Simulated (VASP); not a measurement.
# Sr2SO (Amm2) in VASP: further runs

One crystal, Sr2SO, is run at these levels: LDA; tasks: single point.

All numbers are computed with VASP 6.6.1; they aren't measurements. Logs are shortened: lines on timing, memory, paths and dates and some standing lists are left out, and cuts for length are marked.

## Step 1: The cell of the first run

It takes space group Amm2 (No. 38, orthorhombic). Conventional cell: a = 5.718 Å, b = 5.718 Å, c = 5.718 Å, α = 90.00°, β = 90.00°, γ = 90.00°. Sr (site symmetry mm2) has 4 O at 2.68 to 3.03 Å and 2 S at 2.86 Å as nearest neighbours. Sr (site symmetry mm2) has 4 S at 2.86 Å and 2 O at 2.86 Å as nearest neighbours. S (site symmetry mm2) has 6 Sr at 2.86 Å as nearest neighbours. Around O (site symmetry mm2) lie 6 Sr at 2.68 to 3.03 Å.

The cell comes from a database or a generator and needn't be the stable form of this composition.

## Step 2: Single point, LDA

Contents of INCAR:

```
PREC = Accurate
ENCUT = 520
EDIFF = 1E-6
ISMEAR = 0
SIGMA = 0.05
LREAL = F
LASPH = T
NELM = 100
ALGO = Fast
ISIF = 2
LWAVE = F
LCHARG = T
GGA = CA
LELF = T
LVHAR = T
NBANDS = 24
```

Contents of KPOINTS:

```
regular mesh
0
Gamma
  8 8 6
```

Contents of POSCAR:

```
Sr2SO
1.0
    4.0432370000      0.0000000000      0.0000000000
    0.0000000000      4.0432370000      0.0000000000
    0.0000000000      0.0000000000      5.7180000000
Sr S O
2 1 1
Direct
    0.0000000000      0.0000000000      0.0000000000
    0.5000000000      0.5000000000      0.5000000000
    0.0000000000      0.0000000000      0.5000000000
    0.4693948965      0.4693948965      0.0000000000
```

Potentials or basis: VASP PAW LDA potentials, release 64 (Sr_sv, S, O).

On the command line:

```
$ cat potpaw_LDA.64/Sr_sv/POTCAR potpaw_LDA.64/S/POTCAR potpaw_LDA.64/O/POTCAR > POTCAR
$ mpirun -np 1 vasp_std > vasp.out
```

OUTCAR:

```text
PREC = Accurate
   ENCUT = 520
   EDIFF = 1E-6
   ISMEAR = 0
   LREAL = F
   LASPH = T
   NELM = 100
   ISIF = 2
   GGA = CA

 ion  position               nearest neighbor table
   1  0.000  0.000  0.000-   4 2.68   3 2.86   3 2.86   4 2.86   4 2.86   4 3.03   2 4.04   2 4.04
                             2 4.04   2 4.04   2 4.04   2 4.04   2 4.04   2 4.04
   2  0.500  0.500  0.500-   3 2.86   3 2.86   3 2.86   3 2.86   4 2.86   4 2.86   1 4.04   1 4.04
                             1 4.04   1 4.04   1 4.04   1 4.04   1 4.04   1 4.04
   3  0.000  0.000  0.500-   1 2.86   1 2.86   2 2.86   2 2.86   2 2.86   2 2.86
   4  0.469  0.469  0.000-   1 2.68   2 2.86   2 2.86   1 2.86   1 2.86   1 3.03

  LATTYP: Found a simple tetragonal cell.
 ALAT       =     4.0432370000
 C/A-ratio  =     1.4142134137

  Lattice vectors:

 A1 = (   4.0432370000,   0.0000000000,   0.0000000000)
 A2 = (   0.0000000000,   4.0432370000,   0.0000000000)
 A3 = (   0.0000000000,   0.0000000000,   5.7180000000)

Analysis of symmetry for initial positions (statically):
=====================================================================
 Subroutine PRICEL returns:
 Original cell was already a primitive cell.

 Routine SETGRP: Setting up the symmetry group for a
 simple tetragonal supercell.

 Subroutine GETGRP returns: Found  4 space group operations
 (whereof  4 operations were pure point group operations)
 out of a pool of 16 trial point group operations.

The static configuration has the point symmetry C_2v.

Analysis of symmetry for dynamics (positions and initial velocities):
=====================================================================
 Subroutine PRICEL returns:
 Original cell was already a primitive cell.

 Routine SETGRP: Setting up the symmetry group for a
 simple tetragonal supercell.

 Subroutine GETGRP returns: Found  4 space group operations
 (whereof  4 operations were pure point group operations)
 out of a pool of 16 trial point group operations.

The dynamic configuration has the point symmetry C_2v.

 Subroutine INISYM returns: Found  4 space group operations
 (whereof  4 operations are pure point group operations),
 and found     1 'primitive' translations

----------------------------------------------------------------------------------------

                                     Primitive cell

  volume of cell :      93.4765

  direct lattice vectors                    reciprocal lattice vectors
     4.043237000  0.000000000  0.000000000     0.247326585  0.000000000  0.000000000
     0.000000000  4.043237000  0.000000000     0.000000000  0.247326585  0.000000000
     0.000000000  0.000000000  5.718000000     0.000000000  0.000000000  0.174886324

  length of vectors
     4.043237000  4.043237000  5.718000000     0.247326585  0.247326585  0.174886324

  position of ions in fractional coordinates (direct lattice)
     0.000000000  0.000000000  0.000000000
     0.500000000  0.500000000  0.500000000
     0.000000000  0.000000000  0.500000000
     0.469394896  0.469394896  0.000000000

  ion indices of the primitive-cell ions
   primitive index   ion index
                 1           1
                 2           2
                 3           3
                 4           4

----------------------------------------------------------------------------------------

 KPOINTS: regular mesh

Automatic generation of k-mesh.
 Grid dimensions read from file:
 generate k-points for:    8    8    6

 Generating k-lattice:

  Cartesian coordinates                     Fractional coordinates (reciprocal lattice)
     0.030915823  0.000000000  0.000000000     0.125000000  0.000000000  0.000000000
     0.000000000  0.030915823  0.000000000     0.000000000  0.125000000  0.000000000
     0.000000000  0.000000000  0.029147721     0.000000000  0.000000000  0.166666667

  Length of vectors
     0.030915823  0.030915823  0.029147721

  Shift w.r.t. Gamma in fractional coordinates (k-lattice)
     0.000000000  0.000000000  0.000000000

 Subroutine IBZKPT returns following result:
 ===========================================

 Found     84 irreducible k-points:

 Following reciprocal coordinates:
            Coordinates               Weight
  0.000000  0.000000  0.000000      1.000000
  0.125000  0.000000  0.000000      4.000000
  0.250000  0.000000  0.000000      4.000000
  0.375000  0.000000  0.000000      4.000000
  0.500000  0.000000  0.000000      2.000000
  0.125000  0.125000  0.000000      2.000000
[... 16 lines left out ...]
  0.125000  0.000000  0.166667      8.000000
  0.250000  0.000000  0.166667      8.000000
 [... further k-points ...]
   k-points           NKPTS =     84   k-points in BZ     NKDIM =     84   number of bands    NBANDS=     24
   number of dos      NEDOS =    301   number of ions     NIONS =      4
   total plane-waves  NPLWV =  43200
   dimension x,y,z NGX =    30 NGY =   30 NGZ =   48
   dimension x,y,z NGXF=    60 NGYF=   60 NGZF=   96
   ions per type =               2   1   1
   NGX,Y,Z   is equivalent  to a cutoff of  12.34, 12.34, 13.96 a.u.
   NGXF,Y,Z  is equivalent  to a cutoff of  24.67, 24.67, 27.91 a.u.
 SYSTEM =  unknown system
   PREC   = accura    normal or accurate (medium, high low for compatibility)
   ISTART =      0    job   : 0-new  1-cont  2-samecut
   ICHARG =      2    charge: 1-file 2-atom 10-const
   ISPIN  =      1    spin polarized calculation?
   LNONCOLLINEAR =      F non collinear calculations
   LSORBIT =      F    spin-orbit coupling
   LASPH  =      T    aspherical Exc in radial PAW
   ENCUT  =  520.0 eV  38.22 Ry    6.18 a.u.   7.52  7.52 10.63*2*pi/ulx,y,z
   NELM   =    100;   NELMIN=  2; NELMDL= -5     # of ELM steps
   EDIFF  = 0.1E-05   stopping-criterion for ELM
   LREAL  =      F    real-space projection
   EDIFFG = 0.1E-04   stopping-criterion for IOM
   NSW    =      0    number of steps for IOM
   IBRION =     -1    ionic relax: 0-MD 1-quasi-New 2-CG
   NFREE  =      0    steps in history (QN), initial steepest desc. (CG)
   ISIF   =      2    stress and relaxation
   ISYM   =      2    0-nonsym 1-usesym 2-fastsym
   POTIM  = 0.5000    time-step for ionic-motion
   TEBEG  =    0.0;   TEEND  =   0.0 temperature during run
   PSTRESS=    0.0 pullay stress
   NELECT =      32.0000    total number of electrons
   NUPDOWN=      -1.0000    fix difference up-down
   EMIN   =  10.00;   EMAX   =-10.00  energy-range for DOS
   EFERMI =   0.00;   METHOD = LEGACY
   ISMEAR =     0;   SIGMA  =   0.05  broadening in eV -4-tet -1-fermi 0-gaus
   EFERMI_NEDOS =   21; number of points for ismear=-14 and -15
   IALGO  =     68    algorithm
   IMIX   =      4    mixing-type and parameters
     AMIX     =   0.40;   BMIX     =  1.00
     AMIX_MAG =   1.60;   BMIX_MAG =  1.00
  volume/ion in A,a.u.               =      23.37       157.70
  Fermi-wavevector in a.u.,A,eV,Ry     =   1.145225  2.164161 17.844574  1.311539
  Thomas-Fermi vector in A             =   2.281914
   LORBIT       =      0    0 simple, 1 ext, 2 COOP (PROOUT), +10 PAW based schemes
   GGA     = CA    functional components
   LHFCALC =     F    Hartree Fock is set to
   AEXX    =    0.0000 exact exchange contribution
   IVDW    =     0    specifies the selected vdW correction
   LEPSILON=     F    determine dielectric tensor
   LRPA    =     F    only Hartree local field effects (RPA)
 non-spin polarized calculation
 RMM-DIIS sequential band-by-band and
 Gauss-broadening in eV      SIGMA  =   0.05
  energy-cutoff  :      520.00
  volume of cell :       93.48
 maximum number of plane-waves:      2566
   NGX = 15   NGY = 15   NGZ = 21

 number of electron      31.9999996 magnetization

 Free energy of the ion-electron system (eV)
  ---------------------------------------------------
  ext. energy  EPLUGINS =         0.00000000
  ---------------------------------------------------
  free energy    TOTEN  =       -23.32840979 eV

  energy without entropy =      -23.32840979  energy(sigma->0) =      -23.32840979

 E-fermi :   1.7357     XC(G=0):  -9.5494

 val. band max:        1.4919857227   @ k =   0.0000   0.0000   0.0000
 cond. band min:       3.6696580482   @ k =   0.0000   0.0000   0.0000
 fundamental gap:      2.1776723255
 Fermi energy:         1.7356536295

 k-point     1 :       0.0000    0.0000    0.0000
  band No.  band energies     occupation
      1     -31.6828      2.00000
      2     -31.6323      2.00000
      3     -14.1089      2.00000
      4     -13.8765      2.00000
      5     -13.8680      2.00000
      6     -13.6682      2.00000
[... 16 lines left out ...]
     23       6.9513      0.00000
     24       8.3781      0.00000

 k-point     2 :       0.1250    0.0000    0.0000
  band No.  band energies     occupation
      1     -31.6791      2.00000
      2     -31.6322      2.00000
      3     -14.0927      2.00000
      4     -13.9461      2.00000
      5     -13.8633      2.00000
      6     -13.7748      2.00000
[... 16 lines left out ...]
     23       7.4046      0.00000
     24       8.6735      0.00000

 k-point     3 :       0.2500    0.0000    0.0000
  band No.  band energies     occupation
      1     -31.6696      2.00000
      2     -31.6327      2.00000
      3     -14.1061      2.00000
      4     -14.0495      2.00000
      5     -13.9971      2.00000
      6     -13.8288      2.00000
[... 16 lines left out ...]
     23       8.2339      0.00000
     24       8.5532      0.00000
[... 514 lines left out ...]
 k-point    23 :       0.1250    0.0000    0.1667
  band No.  band energies     occupation
      1     -31.6761      2.00000
      2     -31.6351      2.00000
      3     -14.1310      2.00000
      4     -13.9144      2.00000
      5     -13.8741      2.00000
      6     -13.8377      2.00000
[... 16 lines left out ...]
     23       7.6086      0.00000
     24       8.1598      0.00000

 k-point    24 :       0.2500    0.0000    0.1667
  band No.  band energies     occupation
      1     -31.6673      2.00000
      2     -31.6348      2.00000
      3     -14.2081      2.00000
      4     -14.0698      2.00000
      5     -13.9467      2.00000
      6     -13.8253      2.00000
[... 16 lines left out ...]
     23       8.5006      0.00000
     24       8.5788      0.00000

 [... further k-points ...]
[... 5 lines left out ...]
  --------------------------------------------------------------------------------------
  -------------------------------------------------------------------------------------
  Total       -2.5695671     -2.5695671     -2.5263422      0.0616203      0.0000000      0.0000000
  in kB      -44.0420973    -44.0420973    -43.3012286      1.0561646      0.0000000      0.0000000
  external PRESSURE =     -43.7951411 kB  Pullay stress =       0.0000000 kB

 VOLUME and BASIS-vectors are now :
 -----------------------------------------------------------------------------
  energy-cutoff  :      520.00
  volume of cell :       93.48
      direct lattice vectors                 reciprocal lattice vectors
     4.043237000  0.000000000  0.000000000     0.247326585  0.000000000  0.000000000
     0.000000000  4.043237000  0.000000000     0.000000000  0.247326585  0.000000000
     0.000000000  0.000000000  5.718000000     0.000000000  0.000000000  0.174886324

 POSITION                                       TOTAL-FORCE (eV/Angst)
 -----------------------------------------------------------------------------------
      0.00000      0.00000      0.00000         0.191019      0.191019      0.000000
      2.02162      2.02162      2.85900        -0.115355     -0.115355      0.000000
      0.00000      0.00000      2.85900        -0.054864     -0.054864      0.000000
      1.89787      1.89787      0.00000        -0.020800     -0.020800      0.000000
 -----------------------------------------------------------------------------------
    total drift:                                0.000966      0.000966      0.000002

  FREE ENERGIE OF THE ION-ELECTRON SYSTEM (eV)
  ---------------------------------------------------
  free  energy   TOTEN  =       -23.3284097933 eV

  energy  without entropy=      -23.3284097933  energy(sigma->0) =      -23.32840979
```

Run time: 3.7 min. Hardware: 1 thread of Intel Xeon Platinum 8259CL at 2.50GHz (Skylake/Cascade Lake), shared host; peak memory 0.3 GiB.

Results:

* Free energy: -23.3284 eV
* Pressure: -4.4 GPa
* Largest force: 0.270 eV/Å
* Band gap on the k mesh: 2.18 eV, direct

Forces on the atoms (eV/Å):
```
Sr   0.191  0.191  0.000
Sr  -0.115 -0.115  0.000
S   -0.055 -0.055  0.000
O   -0.021 -0.021  0.000
```

## Step 3: Single point, LDA

Contents of INCAR:

```
PREC = Accurate ; ENCUT = 520
EDIFF = 1E-6 ; ISMEAR = 0
SIGMA = 0.05 ; LREAL = False
LASPH = True ; NELM = 100
ALGO = Fast ; ISIF = 2
LWAVE = False ; LCHARG = False
NBANDS = 24
```

KPOINTS is that of step 2.

Changes to POSCAR since step 2:

```diff
@@ -11,2 +11,2 @@
     0.0000000000      0.0000000000      0.5000000000
-    0.4693948965      0.4693948965      0.0000000000
+    0.4868835271      0.4868835271      0.0000000000
```

Potentials or basis: VASP PAW LDA potentials, release 64 (Sr_sv, S, O).

On the command line:

```
$ cat potpaw_LDA.64/Sr_sv/POTCAR potpaw_LDA.64/S/POTCAR potpaw_LDA.64/O/POTCAR > POTCAR
$ mpirun -np 1 vasp_std > vasp.out
```

It took 3.6 min on 1 thread of Intel Xeon Platinum 8259CL at 2.50GHz (Skylake/Cascade Lake), shared host; peak memory 0.3 GiB.

Results (log left out):

* Free energy: -23.3256 eV
* Pressure: -4.5 GPa
* Largest force: 0.125 eV/Å
* Band gap on the k mesh: 2.12 eV, direct

Forces on the atoms (eV/Å):
```
Sr   0.088  0.088  0.000
Sr  -0.050 -0.050  0.000
S   -0.024 -0.024  0.000
O   -0.015 -0.015  0.000
```

Stress tensor (GPa, compression positive):
```
-4.53  0.02  0.00
 0.02 -4.53  0.00
 0.00  0.00 -4.41
```

Levels at points of the mesh, in eV from the valence-band top:
```tsv
k point	band 13	band 14	band 15	band 16	band 17	band 18	band 19	band 20
(0.00, 0.00, 0.00)	-0.57	-0.02	-0.01	0.00	2.12	2.75	4.53	4.54
(0.50, 0.00, 0.00)	-1.26	-1.24	-0.57	-0.45	4.27	5.26	5.58	5.75
(0.50, 0.50, 0.00)	-0.75	-0.26	-0.26	-0.15	2.30	2.31	5.38	6.36
(0.00, 0.00, 0.50)	-0.66	-0.65	-0.12	-0.12	2.49	3.98	4.10	5.06
(0.50, 0.00, 0.50)	-1.73	-0.99	-0.78	-0.63	5.15	5.47	5.90	6.14
(0.50, 0.50, 0.50)	-1.49	-0.73	-0.57	-0.56	4.09	4.10	5.51	5.51
```

A k mesh can miss the band edges.

## Step 4: Single point, LDA

Contents of INCAR:

```
SYSTEM = Sr2SO
  ALGO = Fast
  EDIFF = 1E-6
  ENCUT = 520
  GGA = CA
  ISIF = 2
  ISMEAR = 0
  LASPH = .True.
  LCHARG = .False.
  LREAL = .False.
  LWAVE = .False.
  NBANDS = 24
  NELM = 100
  PREC = Accurate
  SIGMA = 0.05
```

Contents of KPOINTS:

```
k-points
0
Gamma
  8 8 6
  0 0 0
```

Changes to POSCAR since step 3:

```diff
@@ -11,2 +11,2 @@
     0.0000000000      0.0000000000      0.5000000000
-    0.4868835271      0.4868835271      0.0000000000
+    0.4737670542      0.4737670542      0.0000000000
```

On the command line:

```
$ cat potpaw_LDA.64/Sr_sv/POTCAR potpaw_LDA.64/S/POTCAR potpaw_LDA.64/O/POTCAR > POTCAR
$ mpirun -np 1 vasp_std > vasp.out
```

It took 3.6 min on 1 thread of Intel Xeon Platinum 8259CL at 2.50GHz (Skylake/Cascade Lake), shared host; peak memory 0.3 GiB.

Results (log left out):

```yaml
Free_energy: -23.3277 eV
Pressure: -4.4 GPa
Largest_force: 0.237 eV/Å
Band_gap_on_the_k_mesh: 2.16 eV, direct
```

Forces on the atoms (eV/Å):
```
Sr   0.168  0.168  0.000
Sr  -0.099 -0.099  0.000
S   -0.047 -0.047  0.000
O   -0.022 -0.022  0.000
```

Stress tensor (GPa, compression positive):
```
-4.45  0.08  0.00
 0.08 -4.45  0.00
 0.00  0.00 -4.36
```

Levels at points of the mesh, in eV from the valence-band top:
```csv
k point,band 13,band 14,band 15,band 16,band 17,band 18,band 19,band 20
"(0.00, 0.00, 0.00)",-0.55,-0.02,-0.02,0.00,2.16,2.76,4.55,4.57
"(0.50, 0.00, 0.00)",-1.25,-1.23,-0.56,-0.44,4.28,5.27,5.58,5.78
"(0.50, 0.50, 0.00)",-0.73,-0.25,-0.25,-0.17,2.31,2.36,5.37,6.39
"(0.00, 0.00, 0.50)",-0.64,-0.63,-0.13,-0.11,2.51,4.04,4.10,5.07
"(0.50, 0.00, 0.50)",-1.71,-0.97,-0.76,-0.61,5.15,5.48,5.87,6.20
"(0.50, 0.50, 0.50)",-1.47,-0.71,-0.56,-0.54,4.07,4.11,5.53,5.53
```

A k mesh can miss the band edges.

## Step 5: Summary

| cell | gap on the mesh (eV) | pressure (GPa) | largest force (eV/Å) |
| --- | --- | --- | --- |
| all O atoms moved +0.175 Å, as atom 4 towards its neighbour atom 1 (Sr) at 2.859 Å | 2.18 | -4.4 | 0.27 |
| all O atoms moved +0.075 Å, as atom 4 towards its neighbour atom 1 (Sr) at 2.859 Å | 2.12 | -4.5 | 0.12 |
| all O atoms moved +0.150 Å, as atom 4 towards its neighbour atom 1 (Sr) at 2.859 Å | 2.16 | -4.4 | 0.24 |

Alike in all rows: task single point; level LDA; potentials or basis VASP PAW LDA potentials, release 64 (Sr_sv, S, O); no spin polarisation; k mesh 8 × 8 × 6; cutoff (eV) 520; smearing gaussian 0.05 eV.

Total energies depend on the potentials used, so only differences within one code and one set of settings carry meaning.
